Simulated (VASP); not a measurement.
# Gap, carriers and strain in Be2C (Fm-3m)

Aim: the gap of Be2C, the masses at its band edges and their response to strain. The start is a cell from a database of measured crystal structures.

Program: VASP 6.6.1. Level of theory: LDA; plane waves and PAW (Be, C), in the first sound run; inputs show where later runs differ. Results are calculated unless marked as measured.

The database entry behind the starting cell differs from later determinations by our own check (0.1 to 0.3 % short, probably kX units), so it need not match the best structure at ambient conditions.

## (1) Starting point

It takes space group Fm-3m (No. 225, cubic). The conventional cell has a = 4.330 Å, b = 4.330 Å, c = 4.330 Å, α = 90.00°, β = 90.00°, γ = 90.00°. Nearest to Be lie 4 C at 1.87 Å. Nearest to C lie 8 Be at 1.87 Å. Farther neighbours are not listed.

## (2) Relaxation of the atoms

The cell is kept as given; the atoms are relaxed first, so that no residual force shifts the band edges.

Contents of INCAR:

```
SYSTEM = Be2C
PREC = Accurate
ENCUT = 520
EDIFF = 1E-06
NELM = 100
ISMEAR = 0
SIGMA = 0.02
LREAL = .FALSE.
ALGO = Normal
GGA = CA
NBANDS = 10
LORBIT = 11
LWAVE = .FALSE.
LCHARG = .FALSE.
KPAR = 4
IBRION = 2
NSW = 40
ISIF = 2
EDIFFG = -0.005
```

Contents of POSCAR:

```
Be2C
1.0
    0.0000000000      2.1650000000      2.1650000000
    2.1650000000      0.0000000000      2.1650000000
    2.1650000000      2.1650000000      0.0000000000
Be C
2 1
Direct
    0.2500000000      0.2500000000      0.2500000000
    0.7500000000      0.7500000000      0.7500000000
    0.0000000000      0.0000000000      0.0000000000
```

Contents of KPOINTS:

```
Automatic mesh
0
Gamma
12 12 12
0 0 0
```

PAW data sets: Be and C (LDA family, release 64).

Command:

```
> mpirun -np 4 vasp_std
```

What it wrote:

```text
[banner, memory and clock lines left out]
running    4 mpi-ranks, on    1 nodes
 distrk:  each k-point on    1 cores,    4 groups
 distr:  one band on    1 cores,    1 groups

 POSCAR found type information on POSCAR BeC
 POSCAR found :  2 types and       3 ions
 LDA part: xc-table for (Slater(with rela. corr.)+CA(PZ))
 , standard interpolation
 POSCAR, INCAR and KPOINTS ok, starting setup
 FFT: planning ... GRIDC
 FFT: planning ... GRID_SOFT
 FFT: planning ... GRID
 WAVECAR not read
 entering main loop
       N       E                     dE             d eps       ncg     rms          rms(c)
DAV:   1    -0.298565054470E+00   -0.29857E+00   -0.40722E+03  1440   0.731E+02
DAV:   2    -0.200438853294E+02   -0.19745E+02   -0.18723E+02  1934   0.109E+02
DAV:   3    -0.205942070184E+02   -0.55032E+00   -0.54859E+00  1832   0.161E+01
DAV:   4    -0.205961133304E+02   -0.19063E-02   -0.19058E-02  1720   0.101E+00
DAV:   5    -0.205961176007E+02   -0.42703E-05   -0.42702E-05  1708   0.456E-02    0.547E+00
DAV:   6    -0.194926766807E+02    0.11034E+01   -0.34562E+00  1540   0.953E+00    0.210E+00
DAV:   7    -0.194308326876E+02    0.61844E-01   -0.17766E-01  1840   0.287E+00    0.125E+00
DAV:   8    -0.194105415032E+02    0.20291E-01   -0.16640E-02  1500   0.961E-01    0.217E-01
DAV:   9    -0.194102874337E+02    0.25407E-03   -0.62068E-04  1662   0.152E-01    0.105E-01
DAV:  10    -0.194102851186E+02    0.23151E-05   -0.86594E-05  1846   0.651E-02    0.644E-03
DAV:  11    -0.194102843421E+02    0.77656E-06   -0.41693E-06  1636   0.122E-02
   1 F= -.19410284E+02 E0= -.19410284E+02  d E =-.194103E+02
 curvature:   0.00 expect dE= 0.000E+00 dE for cont linesearch  0.000E+00
 trial: gam= 0.00000 g(F)=  0.554E-49 g(S)=  0.000E+00 ort = 0.000E+00 (trialstep = 0.100E+01)
 search vector abs. value=  0.100E-09
 reached required accuracy - stopping structural energy minimisation
```

The job ended after 2.8 s (4 MPI ranks of Intel Xeon 6975P-C (Granite Rapids), shared host; peak memory 0.45 GiB).

Lines that name or quote the potential files are left out of all logs, and their timing lines are given in words.

Parts of OUTCAR (step 2):

```text
ion  position               nearest neighbor table
   1  0.250  0.250  0.250-   3 1.87   3 1.87   3 1.87   3 1.87   2 2.17   2 2.17   2 2.17   2 2.17
                             2 2.17   2 2.17
   2  0.750  0.750  0.750-   3 1.87   3 1.87   3 1.87   3 1.87   1 2.17   1 2.17   1 2.17   1 2.17
                             1 2.17   1 2.17
   3  0.000  0.000  0.000-   2 1.87   2 1.87   2 1.87   1 1.87   2 1.87   1 1.87   1 1.87   1 1.87

  LATTYP: Found a face centered cubic cell.
 ALAT       =     4.3300000000

 Subroutine GETGRP returns: Found 48 space group operations
 (whereof 48 operations were pure point group operations)

The static configuration has the point symmetry O_h .

 Found     72 irreducible k-points:

   k-points           NKPTS =     72   k-points in BZ     NKDIM =     72   number of bands    NBANDS=     10

   dimension x,y,z NGX =    24 NGY =   24 NGZ =   24
   dimension x,y,z NGXF=    48 NGYF=   48 NGZF=   48

   ENCUT  =  520.0 eV  38.22 Ry    6.18 a.u.   5.69  5.69  5.69*2*pi/ulx,y,z

   NELECT =       8.0000    total number of electrons

 k-points in reciprocal lattice and weights: Automatic mesh
   0.00000000  0.00000000  0.00000000       0.001
   0.08333333  0.00000000  0.00000000       0.005
   0.16666667  0.00000000  0.00000000       0.005
   0.25000000  0.00000000  0.00000000       0.005
   0.33333333  0.00000000  0.00000000       0.005
   0.41666667  0.00000000  0.00000000       0.005
   0.50000000  0.00000000  0.00000000       0.002
   0.08333333  0.08333333  0.00000000       0.003
   0.16666667  0.08333333  0.00000000       0.014
[...]
-0.33333333  0.50000000  0.16666667       0.007
  -0.25000000  0.50000000  0.25000000       0.003

 average (electrostatic) potential at core
       1 -29.1996       2 -29.1996       3 -50.4328

 E-fermi :   7.6276

 k-point     1 :       0.0000    0.0000    0.0000
  band No.  band energies     occupation
      1      -7.3392      2.00000
      2       7.5230      2.00000
      3       7.5230      2.00000
      4       7.5230      2.00000
      5      11.5459      0.00000
      6      11.5459      0.00000
      7      11.5459      0.00000
      8      14.3865      0.00000
      9      20.5392      0.00000
    ...

 k-point     2 :       0.0833    0.0000    0.0000
  band No.  band energies     occupation
      1      -7.2293      2.00000
      2       6.5485      2.00000
      3       7.2996      2.00000
      4       7.2996      2.00000
      5      11.8686      0.00000
      6      11.8686      0.00000
      7      12.2025      0.00000
      8      14.6201      0.00000
      9      19.7665      0.00000
    ...

 k-point     3 :       0.1667    0.0000    0.0000
  band No.  band energies     occupation
      1      -6.9022      2.00000
      2       4.6834      2.00000
      3       6.8241      2.00000
      4       6.8241      2.00000
      5      12.5182      0.00000
      6      12.5182      0.00000
      7      13.1059      0.00000
      8      15.2813      0.00000
      9      18.8135      0.00000
    ...

  Total       -1.0229878     -1.0229878     -1.0229878      0.0000000     -0.0000000     -0.0000000
  in kB      -80.7564724    -80.7564724    -80.7564724      0.0000000     -0.0000000     -0.0000000
  external PRESSURE =     -80.7564724 kB  Pullay stress =       0.0000000 kB

  energy-cutoff  :      520.00
  volume of cell :       20.30
      direct lattice vectors                 reciprocal lattice vectors
     0.000000000  2.165000000  2.165000000    -0.230946882  0.230946882  0.230946882
     2.165000000  0.000000000  2.165000000     0.230946882 -0.230946882  0.230946882
     2.165000000  2.165000000  0.000000000     0.230946882  0.230946882 -0.230946882

 POSITION                                       TOTAL-FORCE (eV/Angst)
 -----------------------------------------------------------------------------------
      1.08250      1.08250      1.08250        -0.000000     -0.000000     -0.000000
      3.24750      3.24750      3.24750         0.000000      0.000000      0.000000
      0.00000      0.00000      0.00000         0.000000      0.000000      0.000000
 -----------------------------------------------------------------------------------
    total drift:                               -0.000000      0.000000     -0.000000

  FREE ENERGIE OF THE ION-ELECTRON SYSTEM (eV)
  ---------------------------------------------------
  free  energy   TOTEN  =       -19.4102843421 eV

  energy  without entropy=      -19.4102843421  energy(sigma->0) =      -19.41028434

 reached required accuracy - stopping structural energy minimisation

 total charge
# of ion       s       p       d       tot
------------------------------------------
    1        0.423   0.843   0.000   1.266
    2        0.423   0.843   0.000   1.266
    3        0.795   1.701   0.000   2.496
--------------------------------------------------
tot          1.642   3.386   0.000   5.028

[... 3 further parts left out ...]
```

The gap is read on the k-mesh alone, so it is an upper bound where the band edges lie off the mesh. The run keeps the 48 symmetry operations of its start, so it cannot find a distortion of lower symmetry.

The forces vanish from the start, and no atom moves.

Numbers from this step:

| Quantity | Value |
| --- | --- |
| SCF cycles | 11 |
| electrons | 8 |
| bands | 10 |
| irreducible k-points | 72 |
| symmetry operations | 48 |
| free energy (TOTEN) | -19.41 eV |
| Fermi energy | 7.628 eV |
| pressure | -8.076 GPa |
| metallic | no |
| valence top at k | 0, 0, 0 |
| conduction bottom at k | 0.5, 0.5, 0 |
| least direct gap at k | 0, 0, 0 |
| gap on the k-mesh | 1.177 eV |
| least direct gap on the k-mesh | 4.023 eV |

## (3) Bands on a dense mesh

A dense even mesh and a path are solved together, since either alone can miss a band edge.

Changes to INCAR since step 2:

```diff
@@ -10,3 +10,3 @@
 GGA = CA
-NBANDS = 10
+NBANDS = 17
 LORBIT = 11
@@ -15,5 +15,2 @@
 KPAR = 4
-IBRION = 2
-NSW = 40
 ISIF = 2
-EDIFFG = -0.005
```

POSCAR is that of step 2.

Contents of KPOINTS:

```
Automatic mesh
0
Gamma
16 16 16
0 0 0
```

Contents of KPOINTS_OPT:

```
Line mode
24
Line-mode
Reciprocal
  0.00000000   0.00000000   0.00000000 GAMMA
  0.50000000   0.00000000   0.50000000 X

  0.50000000   0.00000000   0.50000000 X
  0.50000000   0.25000000   0.75000000 W

  0.50000000   0.25000000   0.75000000 W
  0.37500000   0.37500000   0.75000000 K

  0.37500000   0.37500000   0.75000000 K
  0.00000000   0.00000000   0.00000000 GAMMA

  0.00000000   0.00000000   0.00000000 GAMMA
  0.50000000   0.50000000   0.50000000 L

  0.50000000   0.50000000   0.50000000 L
  0.62500000   0.25000000   0.62500000 U

  0.62500000   0.25000000   0.62500000 U
  0.50000000   0.25000000   0.75000000 W

  0.50000000   0.25000000   0.75000000 W
  0.50000000   0.50000000   0.50000000 L

  0.50000000   0.50000000   0.50000000 L
  0.37500000   0.37500000   0.75000000 K

  0.62500000   0.25000000   0.62500000 U
  0.50000000   0.00000000   0.50000000 X
```

Command:

```
> mpirun -np 4 vasp_std
```

What it wrote:

```text
[... set-up lines as in an earlier step ...]
 entering main loop
       N       E                     dE             d eps       ncg     rms          rms(c)
DAV:   1    -0.263056036808E+00   -0.26306E+00   -0.37090E+03  4938   0.428E+02
DAV:   2    -0.201226614699E+02   -0.19860E+02   -0.18984E+02  6569   0.910E+01
DAV:   3    -0.205953322623E+02   -0.47267E+00   -0.47071E+00  5672   0.100E+01
DAV:   4    -0.205961143154E+02   -0.78205E-03   -0.78198E-03  6320   0.488E-01
DAV:   5    -0.205961152379E+02   -0.92249E-06   -0.92245E-06  5689   0.168E-02    0.547E+00
DAV:   6    -0.194921495708E+02    0.11040E+01   -0.27869E+00  5293   0.561E+00    0.206E+00
DAV:   7    -0.194310456317E+02    0.61104E-01   -0.16780E-01  6131   0.179E+00    0.128E+00
DAV:   8    -0.194107837245E+02    0.20262E-01   -0.11827E-02  5701   0.611E-01    0.286E-01
DAV:   9    -0.194103000356E+02    0.48369E-03   -0.74929E-04  5805   0.125E-01    0.125E-01
DAV:  10    -0.194102860729E+02    0.13963E-04   -0.10042E-04  5789   0.470E-02    0.500E-03
DAV:  11    -0.194102857209E+02    0.35200E-06   -0.15163E-06  5033   0.632E-03
   1 F= -.19410286E+02 E0= -.19410286E+02  d E =-.335025E-16
 Start KPOINTS_OPT (optional k-point list driver)
k-point batch [1-145\240]
       N       E                     dE             ncg
DAV:   1     0.447401571629E+04   -0.35832E+05     4930
DAV:   2     0.162994839403E+04   -0.28441E+04     6522
DAV:   3     0.156578486268E+04   -0.64164E+02     5746
DAV:   4     0.156569864612E+04   -0.86217E-01     6431
DAV:   5     0.156569853039E+04   -0.11573E-03     6104
DAV:   6     0.156569853014E+04   -0.24929E-06     5408
k-point batch [146-240\240]
       N       E                     dE             ncg
DAV:   1     0.150292693904E+05   -0.33405E+05     3230
DAV:   2     0.132101637162E+05   -0.18191E+04     4356
DAV:   3     0.131734509525E+05   -0.36713E+02     3893
DAV:   4     0.131734054423E+05   -0.45510E-01     4434
DAV:   5     0.131734053984E+05   -0.43939E-04     4104
DAV:   6     0.131734053983E+05   -0.56029E-07     3849
```

The job ended after 9.6 s (4 MPI ranks; peak memory 0.66 GiB).

Parts of OUTCAR (step 3):

```text
The static configuration has the point symmetry O_h .

 Found    145 irreducible k-points:

   k-points           NKPTS =    145   k-points in BZ     NKDIM =    145   number of bands    NBANDS=     17

   NELECT =       8.0000    total number of electrons

 E-fermi :   7.6256

 k-point     1 :       0.0000    0.0000    0.0000
  band No.  band energies     occupation
      1      -7.3392      2.00000
      2       7.5232      2.00000
      3       7.5232      2.00000
      4       7.5232      2.00000
      5      11.5458      0.00000
      6      11.5458      0.00000
      7      11.5458      0.00000
      8      14.3866      0.00000
      9      20.5391      0.00000
    ...

 k-point     2 :       0.0625    0.0000    0.0000
  band No.  band energies     occupation
      1      -7.2773      2.00000
      2       6.9322      2.00000
      3       7.3917      2.00000
      4       7.3917      2.00000
      5      11.7355      0.00000
      6      11.7355      0.00000
      7      11.9598      0.00000
      8      14.5176      0.00000
      9      20.0462      0.00000
    ...

  Total       -1.0240319     -1.0240319     -1.0240319      0.0000000      0.0000000     -0.0000000
  in kB      -80.8388934    -80.8388934    -80.8388934      0.0000000      0.0000000     -0.0000000
  external PRESSURE =     -80.8388934 kB  Pullay stress =       0.0000000 kB

 POSITION                                       TOTAL-FORCE (eV/Angst)
 -----------------------------------------------------------------------------------
      1.08250      1.08250      1.08250        -0.000000      0.000000     -0.000000
      3.24750      3.24750      3.24750         0.000000     -0.000000      0.000000
      0.00000      0.00000      0.00000        -0.000000     -0.000000      0.000000
 -----------------------------------------------------------------------------------
    total drift:                               -0.000000     -0.000000      0.000000

  FREE ENERGIE OF THE ION-ELECTRON SYSTEM (eV)
  ---------------------------------------------------
  free  energy   TOTEN  =       -19.4102857209 eV

  energy  without entropy=      -19.4102857209  energy(sigma->0) =      -19.41028572

[... 7 parts as in an earlier step ...]

[... 6 further parts left out ...]
```

This step gave:

* bands: 17
* irreducible k-points: 145
* Fermi energy: 7.626 eV
* pressure: -8.084 GPa
* least gap on mesh and path: 1.176 eV
* least direct gap on mesh and path: 4.023 eV

Electronic bands along the path, in eV, zero at the valence-band top; v1 is the highest filled band, c1 the lowest empty one:

```
          point     v3     v2     v1    c1    c2     c3     c4
              Γ   0.00   0.00   0.00  4.02  4.02   4.02   6.86
0.48 of the way  -2.99  -2.99  -2.89  4.36  4.81   8.11   8.11
              X  -6.69  -4.74  -4.74  1.18  5.80  13.08  13.08
0.48 of the way  -6.49  -5.53  -5.08  2.82  6.74  11.23  13.18
              W  -6.28  -5.86  -5.86  5.67  8.11   9.50   9.50
0.48 of the way  -6.65  -6.13  -4.80  4.44  8.47   9.38  11.04
              K  -6.84  -6.23  -4.00  3.31  8.29  11.46  11.46
0.52 of the way  -4.80  -3.43  -0.99  5.88  5.96   7.64   7.92
              Γ   0.00   0.00   0.00  4.02  4.02   4.02   6.86
0.48 of the way  -4.55  -1.12  -1.12  5.36  5.36   6.14   8.45
              L  -8.68  -1.84  -1.84  4.92  4.92   7.12   9.71
0.48 of the way  -8.22  -3.71  -2.78  4.52  7.01   8.61  10.49
              U  -6.84  -6.23  -4.00  3.31  8.29  11.46  11.46
0.48 of the way  -6.68  -6.14  -4.69  4.28  8.44   9.54  11.17
              W  -6.28  -5.86  -5.86  5.67  8.11   9.50   9.50
0.48 of the way  -7.95  -4.22  -3.51  5.14  6.65   9.95  10.51
              L  -8.68  -1.84  -1.84  4.92  4.92   7.12   9.71
0.48 of the way  -8.22  -3.71  -2.78  4.52  7.01   8.61  10.49
              K  -6.84  -6.23  -4.00  3.31  8.29  11.46  11.46
      jump to U  -6.84  -6.23  -4.00  3.31  8.29  11.46  11.46
0.52 of the way  -6.59  -5.50  -4.57  1.97  6.32  12.63  12.65
              X  -6.69  -4.74  -4.74  1.18  5.80  13.08  13.08
```

Of the projections kept (Be, C), the largest for each band there; the rest of the weight can lie on other orbitals:

```
point       v3       v2       v1       c1       c2       c3       c4
    Γ   C 0.88   C 0.88   C 0.88  Be 1.00  Be 1.00  Be 1.00   C 0.75
    X  Be 0.63  Be 0.58  Be 0.58  Be 0.52  Be 1.00   C 0.59   C 0.59
    W  Be 0.68  Be 0.61  Be 0.61   C 0.95  Be 0.68  Be 0.94  Be 0.94
    K  Be 0.67  Be 0.62  Be 0.55  Be 0.59  Be 0.87  Be 0.50   C 0.56
    Γ   C 0.88   C 0.88   C 0.88  Be 1.00  Be 1.00  Be 1.00   C 0.75
    L  Be 0.70   C 0.62   C 0.62  Be 1.00  Be 1.00  Be 0.65   C 0.73
```

The electronic bands as a text plot (rows in eV, shown from -8.0 to 6.4 only):

```
    6.1 |  +      +          +++     ++    +          +   +    ++
    5.5 |   + ++++   ++     +++++   + ++          +++  + +
    4.9 | +  +             +   ++   ++  ++++     +   ++++++
    4.3 |++++          +  +     ++++        ++             +
    3.7 |    +      +   ++                    + +           ++
    3.1 |                                      +              +
    2.5 |     +    +
    1.9 |      +                                               +
    1.3 |       +++                                             +
    0.7 |
    0.1 |*                      ****
   -0.5 | *                   ** * **
   -1.1 |                    *  *    **
   -1.7 |  *                   **   *  ****             *
   -2.3 |   *              **              *           * **
   -2.9 |                     **           **         *   **
   -3.5 |    *            *  *       *      ***      *      *
   -4.1 |     **        **    *                *    **     * **
   -4.7 |     * ****   *    *                *  *   *          **
   -5.3 |      *   **      * *        *          * *        *  *
   -5.9 |           **** **                   * ****         *
   -6.5 |       *********   *          *       ****           ***
   -7.1 |               ****                  **   *         *
   -7.7 |                               *    *      *       *
         Γ       X    W  K        Γ      L     U  W     L   K|U X
```

At this level the gap is 1.18 eV. At -8.1 GPa the cell is away from the equilibrium volume of this level: left free, it would shrink.

(Continued in part 2 of 7.)

[Lines on the potential files, build, host, timing and source positions are cut from VASP's logs without a mark.]

[Logs are printed without paths, hosts, clocks, repeated set-up lines and the standing remarks that a program may print on its own settings, such as how far it seeks lower states.]

[Hosts, paths, dates, database ids (printed as entryN), source tags and the programs' standing remarks are cut or masked in the printed files.]

[In band tables of VASP the shares of atoms and orbitals are scaled to a sum of 1 inside the atoms' spheres.]

[Gaps and slopes under strain along one axis are those of the sampled path and mesh points; where strain splits equal valleys, another of them can be the edge.]
